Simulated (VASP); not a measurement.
# LaCu5 (P6/mmm) in VASP: notebook

Runs on LaCu5. Level: PBEsol. Tasks: single point.

Everything below comes from runs of VASP 6.6.1. Logs are shortened: lines on timing, memory, paths and dates and some standing lists are left out, and cuts for length are marked.

## 1. The cell of the first run

It takes space group P6/mmm (No. 191, hexagonal). The conventional cell has a = 5.128 Å, b = 5.128 Å, c = 4.074 Å, α = 90.00°, β = 90.00°, γ = 120.00°. La (site symmetry 6/mmm) has 18 Cu at 2.96 to 3.27 Å within 3.9 Å. Cu (site symmetry mmm) has 8 Cu at 2.52 to 2.56 Å and 4 La at 3.27 Å within 3.3 Å. Within 3.3 Å of Cu (site symmetry -6m2) lie 9 Cu at 2.52 to 2.96 Å and 3 La at 2.96 Å.

## 2. Single point, PBEsol

Input file INCAR:

```
ALGO = Normal
EDIFF = 1E-6
ENCUT = 520
GGA = PS
ISIF = 2
ISMEAR = -1
LASPH = T
LCHARG = T
LELF = T
LREAL = F
LVHAR = T
LWAVE = F
NBANDS = 42
NELM = 60
PREC = Accurate
SIGMA = 0.1
```

Input file KPOINTS:

```
k-points
0
Gamma
  5 5 6
```

Input file POSCAR:

```
LaCu5
1.0
    5.1284590000      0.0000000000      0.0000000000
   -2.5642295000      4.4413757763      0.0000000000
    0.0000000000      0.0000000000      4.0735770000
La Cu
1 5
Direct
    0.0000000000      0.0000000000      0.0000000000
    0.0000000000      0.5000000000      0.5000000000
    0.3333330000      0.6666670000      0.0000000000
    0.6666670000      0.3333330000      0.0000000000
    0.5000000000      0.0000000000      0.5000000000
    0.5000000000      0.5000000000      0.5000000000
```

Potentials or basis: VASP PAW PBE potentials, release 64 (La, Cu).

Started as:

```console
> cat potpaw_PBE.64/La/POTCAR potpaw_PBE.64/Cu/POTCAR > POTCAR
> mpirun -np 1 vasp_std > vasp.out
```

OUTCAR:

```text
EDIFF = 1E-6
   ENCUT = 520
   GGA = PS
   ISIF = 2
   ISMEAR = -1
   LASPH = T
   LREAL = F
   NELM = 60
   PREC = Accurate

 ion  position               nearest neighbor table
   1  0.000  0.000  0.000-   3 2.96   4 2.96   4 2.96   3 2.96   4 2.96   3 2.96
   2  0.000  0.500  0.500-   3 2.52   4 2.52   3 2.52   4 2.52   6 2.56   6 2.56   5 2.56   5 2.56

   3  0.333  0.667  0.000-   2 2.52   2 2.52   5 2.52   5 2.52   6 2.52   6 2.52   1 2.96   1 2.96
                             1 2.96
   4  0.667  0.333  0.000-   2 2.52   2 2.52   5 2.52   5 2.52   6 2.52   6 2.52   1 2.96   1 2.96
                             1 2.96
   5  0.500  0.000  0.500-   3 2.52   4 2.52   3 2.52   4 2.52   2 2.56   6 2.56   6 2.56   2 2.56

   6  0.500  0.500  0.500-   3 2.52   4 2.52   3 2.52   4 2.52   2 2.56   2 2.56   5 2.56   5 2.56

  LATTYP: Found a hexagonal cell.
 ALAT       =     5.1284590000
 C/A-ratio  =     0.7943081928

  Lattice vectors:

 A1 = (   5.1284590000,   0.0000000000,   0.0000000000)
 A2 = (  -2.5642295000,   4.4413757763,   0.0000000000)
 A3 = (   0.0000000000,   0.0000000000,   4.0735770000)

Analysis of symmetry for initial positions (statically):
=====================================================================
 Subroutine PRICEL returns:
 Original cell was already a primitive cell.

 Routine SETGRP: Setting up the symmetry group for a
 hexagonal supercell.

 Subroutine GETGRP returns: Found 24 space group operations
 (whereof 24 operations were pure point group operations)
 out of a pool of 24 trial point group operations.

The static configuration has the point symmetry D_6h.

Analysis of symmetry for dynamics (positions and initial velocities):
=====================================================================
 Subroutine PRICEL returns:
 Original cell was already a primitive cell.

 Routine SETGRP: Setting up the symmetry group for a
 hexagonal supercell.

 Subroutine GETGRP returns: Found 24 space group operations
 (whereof 24 operations were pure point group operations)
 out of a pool of 24 trial point group operations.

The dynamic configuration has the point symmetry D_6h.

 Subroutine INISYM returns: Found 24 space group operations
 (whereof 24 operations are pure point group operations),
 and found     1 'primitive' translations

----------------------------------------------------------------------------------------

                                     Primitive cell

  volume of cell :      92.7855

  direct lattice vectors                    reciprocal lattice vectors
     5.128459000  0.000000000  0.000000000     0.194990347  0.112577729  0.000000000
    -2.564229500  4.441375776  0.000000000     0.000000000  0.225155459  0.000000000
     0.000000000  0.000000000  4.073577000     0.000000000  0.000000000  0.245484497

  length of vectors
     5.128459000  5.128459000  4.073577000     0.225155459  0.225155459  0.245484497

  position of ions in fractional coordinates (direct lattice)
     0.000000000  0.000000000  0.000000000
     1.000000000  0.500000000  0.500000000
     0.333333000  0.666667000  0.000000000
     0.666667000  0.333333000  0.000000000
     0.500000000  0.000000000  0.500000000
     0.500000000  0.500000000  0.500000000

  ion indices of the primitive-cell ions
   primitive index   ion index
                 1           1
                 2           2
                 3           3
                 4           4
                 5           5
                 6           6

----------------------------------------------------------------------------------------

 KPOINTS: k-points

Automatic generation of k-mesh.
 Grid dimensions read from file:
 generate k-points for:    5    5    6

 Generating k-lattice:

  Cartesian coordinates                     Fractional coordinates (reciprocal lattice)
     0.038998069  0.022515546  0.000000000     0.200000000  0.000000000  0.000000000
     0.000000000  0.045031092  0.000000000     0.000000000  0.200000000  0.000000000
     0.000000000  0.000000000  0.040914083     0.000000000  0.000000000  0.166666667

  Length of vectors
     0.045031092  0.045031092  0.040914083

  Shift w.r.t. Gamma in fractional coordinates (k-lattice)
     0.000000000  0.000000000  0.000000000

 Subroutine IBZKPT returns following result:
 ===========================================

 Found     20 irreducible k-points:

 Following reciprocal coordinates:
            Coordinates               Weight
  0.000000  0.000000  0.000000      1.000000
  0.200000 -0.000000  0.000000      6.000000
  0.400000 -0.000000  0.000000      6.000000
  0.200000  0.200000  0.000000      6.000000
  0.400000  0.200000  0.000000      6.000000
  0.000000  0.000000  0.166667      2.000000
[... 12 lines left out ...]
  0.200000  0.200000  0.500000      6.000000
  0.400000  0.200000  0.500000      6.000000
   k-points           NKPTS =     20   k-points in BZ     NKDIM =     20   number of bands    NBANDS=     42
   number of dos      NEDOS =    301   number of ions     NIONS =      6
   total plane-waves  NPLWV =  48000
   dimension x,y,z NGX =    40 NGY =   40 NGZ =   30
   dimension x,y,z NGXF=    80 NGYF=   80 NGZF=   60
   ions per type =               1   5
   NGX,Y,Z   is equivalent  to a cutoff of  12.97, 12.97, 12.24 a.u.
   NGXF,Y,Z  is equivalent  to a cutoff of  25.93, 25.93, 24.49 a.u.
 SYSTEM =  unknown system
   PREC   = accura    normal or accurate (medium, high low for compatibility)
   ISTART =      0    job   : 0-new  1-cont  2-samecut
   ICHARG =      2    charge: 1-file 2-atom 10-const
   ISPIN  =      1    spin polarized calculation?
   LNONCOLLINEAR =      F non collinear calculations
   LSORBIT =      F    spin-orbit coupling
   LASPH  =      T    aspherical Exc in radial PAW
   ENCUT  =  520.0 eV  38.22 Ry    6.18 a.u.   9.54  9.54  7.57*2*pi/ulx,y,z
   NELM   =     60;   NELMIN=  2; NELMDL= -5     # of ELM steps
   EDIFF  = 0.1E-05   stopping-criterion for ELM
   LREAL  =      F    real-space projection
   EDIFFG = 0.1E-04   stopping-criterion for IOM
   NSW    =      0    number of steps for IOM
   IBRION =     -1    ionic relax: 0-MD 1-quasi-New 2-CG
   NFREE  =      0    steps in history (QN), initial steepest desc. (CG)
   ISIF   =      2    stress and relaxation
   ISYM   =      2    0-nonsym 1-usesym 2-fastsym
   POTIM  = 0.5000    time-step for ionic-motion
   TEBEG  =    0.0;   TEEND  =   0.0 temperature during run
   PSTRESS=    0.0 pullay stress
   NELECT =      66.0000    total number of electrons
   NUPDOWN=      -1.0000    fix difference up-down
   EMIN   =  10.00;   EMAX   =-10.00  energy-range for DOS
   EFERMI =   0.00;   METHOD = LEGACY
   ISMEAR =    -1;   SIGMA  =   0.10  broadening in eV -4-tet -1-fermi 0-gaus
   EFERMI_NEDOS =   21; number of points for ismear=-14 and -15
   IALGO  =     38    algorithm
   IMIX   =      4    mixing-type and parameters
     AMIX     =   0.40;   BMIX     =  1.00
     AMIX_MAG =   1.60;   BMIX_MAG =  1.00
  volume/ion in A,a.u.               =      15.46       104.36
  Fermi-wavevector in a.u.,A,eV,Ry     =   1.461378  2.761605 29.056969  2.135627
  Thomas-Fermi vector in A             =   2.577717
   LORBIT       =      0    0 simple, 1 ext, 2 COOP (PROOUT), +10 PAW based schemes
   GGA     = PS    functional components
   LHFCALC =     F    Hartree Fock is set to
   AEXX    =    0.0000 exact exchange contribution
   IVDW    =     0    specifies the selected vdW correction
   LEPSILON=     F    determine dielectric tensor
   LRPA    =     F    only Hartree local field effects (RPA)
 non-spin polarized calculation
  energy-cutoff  :      520.00
  volume of cell :       92.79
 maximum number of plane-waves:      2559
 NGX is ok and might be reduce to    40
   NGX = 19   NGY = 19   NGZ = 15

 number of electron      65.9999960 magnetization

 Free energy of the ion-electron system (eV)
  ---------------------------------------------------
  ext. energy  EPLUGINS =         0.00000000
  ---------------------------------------------------
  free energy    TOTEN  =       -27.71686999 eV

  energy without entropy =      -27.58154596  energy(sigma->0) =      -27.64920798

 E-fermi :   7.9395     XC(G=0): -11.8986

 val. band max:        7.9093869133   @ k =   0.2000  -0.0000   0.0000
 cond. band min:       7.9597086378   @ k =   0.2000  -0.0000   0.5000
 fundamental gap:      0.0503217245
 Fermi energy:         7.9394516117

 k-point     1 :       0.0000    0.0000    0.0000
  band No.  band energies     occupation
      1     -24.4529      2.00000
      2      -8.3039      2.00000
      3      -8.3039      2.00000
      4      -8.0551      2.00000
      5      -0.1705      2.00000
      6       3.1344      2.00000
[... 34 lines left out ...]
     41      10.8762      0.00000
     42      10.9122      0.00000

 k-point     2 :       0.2000   -0.0000    0.0000
  band No.  band energies     occupation
      1     -24.4514      2.00000
      2      -8.3533      2.00000
      3      -8.3113      2.00000
      4      -8.0551      2.00000
      5       0.2197      2.00000
      6       3.1195      2.00000
[... 34 lines left out ...]
     41      10.5791      0.00000
     42      10.6509      0.00000

 k-point     3 :       0.4000   -0.0000    0.0000
  band No.  band energies     occupation
      1     -24.4488      2.00000
      2      -8.4297      2.00000
      3      -8.3232      2.00000
      4      -8.0550      2.00000
      5       1.1626      2.00000
      6       2.2465      2.00000
[... 34 lines left out ...]
     41      10.4380      0.00000
     42      10.5009      0.00000

 k-point     4 :       0.2000    0.2000    0.0000
  band No.  band energies     occupation
      1     -24.4493      2.00000
      2      -8.4017      2.00000
      3      -8.3350      2.00000
      4      -8.0550      2.00000
      5       0.8853      2.00000
      6       2.5692      2.00000
[... 664 lines left out ...]
     41      10.4640      0.00000
     42      10.5649      0.00000

 k-point    19 :       0.2000    0.2000    0.5000
  band No.  band energies     occupation
      1     -24.4231      2.00000
      2      -8.4724      2.00000
      3      -8.3277      2.00000
      4      -8.2793      2.00000
      5       2.2529      2.00000
      6       3.1294      2.00000
[... 34 lines left out ...]
     41      10.4669      0.00000
     42      10.5181      0.00000

 k-point    20 :       0.4000    0.2000    0.5000
  band No.  band energies     occupation
      1     -24.4221      2.00000
      2      -8.4632      2.00000
      3      -8.3415      2.00000
      4      -8.2938      2.00000
      5       2.4772      2.00000
      6       3.0819      2.00000
[... 34 lines left out ...]
     41      10.4593      0.00000
     42      10.6084      0.00000

------------------------ aborting loop because EDIFF is reached ----------------------------------------

  FORCE on cell =-STRESS in cart. coord.  units (eV):
  Direction    XX          YY          ZZ          XY          YZ          ZX
  --------------------------------------------------------------------------------------
  -------------------------------------------------------------------------------------
  Total       -1.0033789     -1.0033789     -1.0120493     -0.0000000      0.0000000      0.0000000
  in kB      -17.3258756    -17.3258756    -17.4755935     -0.0000000      0.0000000      0.0000000
  external PRESSURE =     -17.3757816 kB  Pullay stress =       0.0000000 kB

 VOLUME and BASIS-vectors are now :
 -----------------------------------------------------------------------------
  energy-cutoff  :      520.00
  volume of cell :       92.79
      direct lattice vectors                 reciprocal lattice vectors
     5.128459000  0.000000000  0.000000000     0.194990347  0.112577729  0.000000000
    -2.564229500  4.441375776  0.000000000     0.000000000  0.225155459  0.000000000
     0.000000000  0.000000000  4.073577000     0.000000000  0.000000000  0.245484497

 POSITION                                       TOTAL-FORCE (eV/Angst)
 -----------------------------------------------------------------------------------
      0.00000      0.00000      0.00000        -0.000000      0.000000     -0.000000
     -1.28211      2.22069      2.03679        -0.000000      0.000000     -0.000000
     -0.00000      2.96092      0.00000        -0.000000      0.000000      0.000000
      2.56423      1.48046      0.00000         0.000000     -0.000000     -0.000000
      2.56423      0.00000      2.03679        -0.000000      0.000000     -0.000000
      1.28211      2.22069      2.03679        -0.000000      0.000000     -0.000000
 -----------------------------------------------------------------------------------
    total drift:                               -0.000000      0.000000      0.000000

  FREE ENERGIE OF THE ION-ELECTRON SYSTEM (eV)
  ---------------------------------------------------
  free  energy   TOTEN  =       -27.7168699929 eV

  energy  without entropy=      -27.5815459579  energy(sigma->0) =      -27.64920798
```

It took 4.9 min on 1 thread of AMD EPYC 7R43 (Zen 3), shared host; peak memory 0.21 GiB.

Results:

- Free energy: -27.7169 eV
- Pressure: -1.7 GPa
- Band gap on the k mesh: zero (bands 33 and 34 overlap by 1.03 eV)

Caveat: the PAW data sets were made with another functional, which shifts forces and pressure a little; spin-orbit coupling is left out, which moves the levels of the heavy elements.

## 3. Single point, PBEsol

Input file INCAR:

```
SYSTEM = LaCu5
PREC = Accurate ; ENCUT = 520
EDIFF = 1E-7 ; ISMEAR = -1
SIGMA = 0.1 ; LREAL = .False.
LASPH = .True. ; NELM = 80
ALGO = Normal ; ISIF = 2
LWAVE = .False. ; LCHARG = .False.
GGA = PS ; NBANDS = 42
```

Input file KPOINTS:

```
Automatic mesh
0
Gamma
  5 5 6
  0 0 0
```

POSCAR is that of step 2.

Potentials or basis: VASP PAW PBE potentials, release 64 (La, Cu).

Started as:

```console
> cat potpaw_PBE.64/La/POTCAR potpaw_PBE.64/Cu/POTCAR > POTCAR
> mpirun -np 1 vasp_std > vasp.out
```

Run time: 5.7 min. Hardware: 1 thread of AMD EPYC 7R43 (Zen 3), shared host; peak memory 0.21 GiB.

It converged, with:

```
Free energy            : -27.7169 eV
Pressure               : -1.8 GPa
Band gap on the k mesh : zero (bands 33 and 34 overlap by 1.03 eV)
```

Levels at points of the mesh, in eV from the Fermi level:
| k point | band 30 | band 31 | band 32 | band 33 | band 34 | band 35 | band 36 | band 37 |
| --- | --- | --- | --- | --- | --- | --- | --- | --- |
| (0.00, 0.00, 0.00) | -1.80 | -0.96 | -0.27 | -0.27 | 0.48 | 0.65 | 1.38 | 1.38 |
| (0.00, 0.00, 0.50) | -1.84 | -1.81 | -0.98 | -0.98 | -0.29 | -0.21 | -0.21 | 1.91 |

Caveat: the PAW data sets were made with another functional, which shifts forces and pressure a little; spin-orbit coupling is left out, which moves the levels of the heavy elements.

The gap in the log of VASP goes by the Fermi energy; the results here count the filled bands.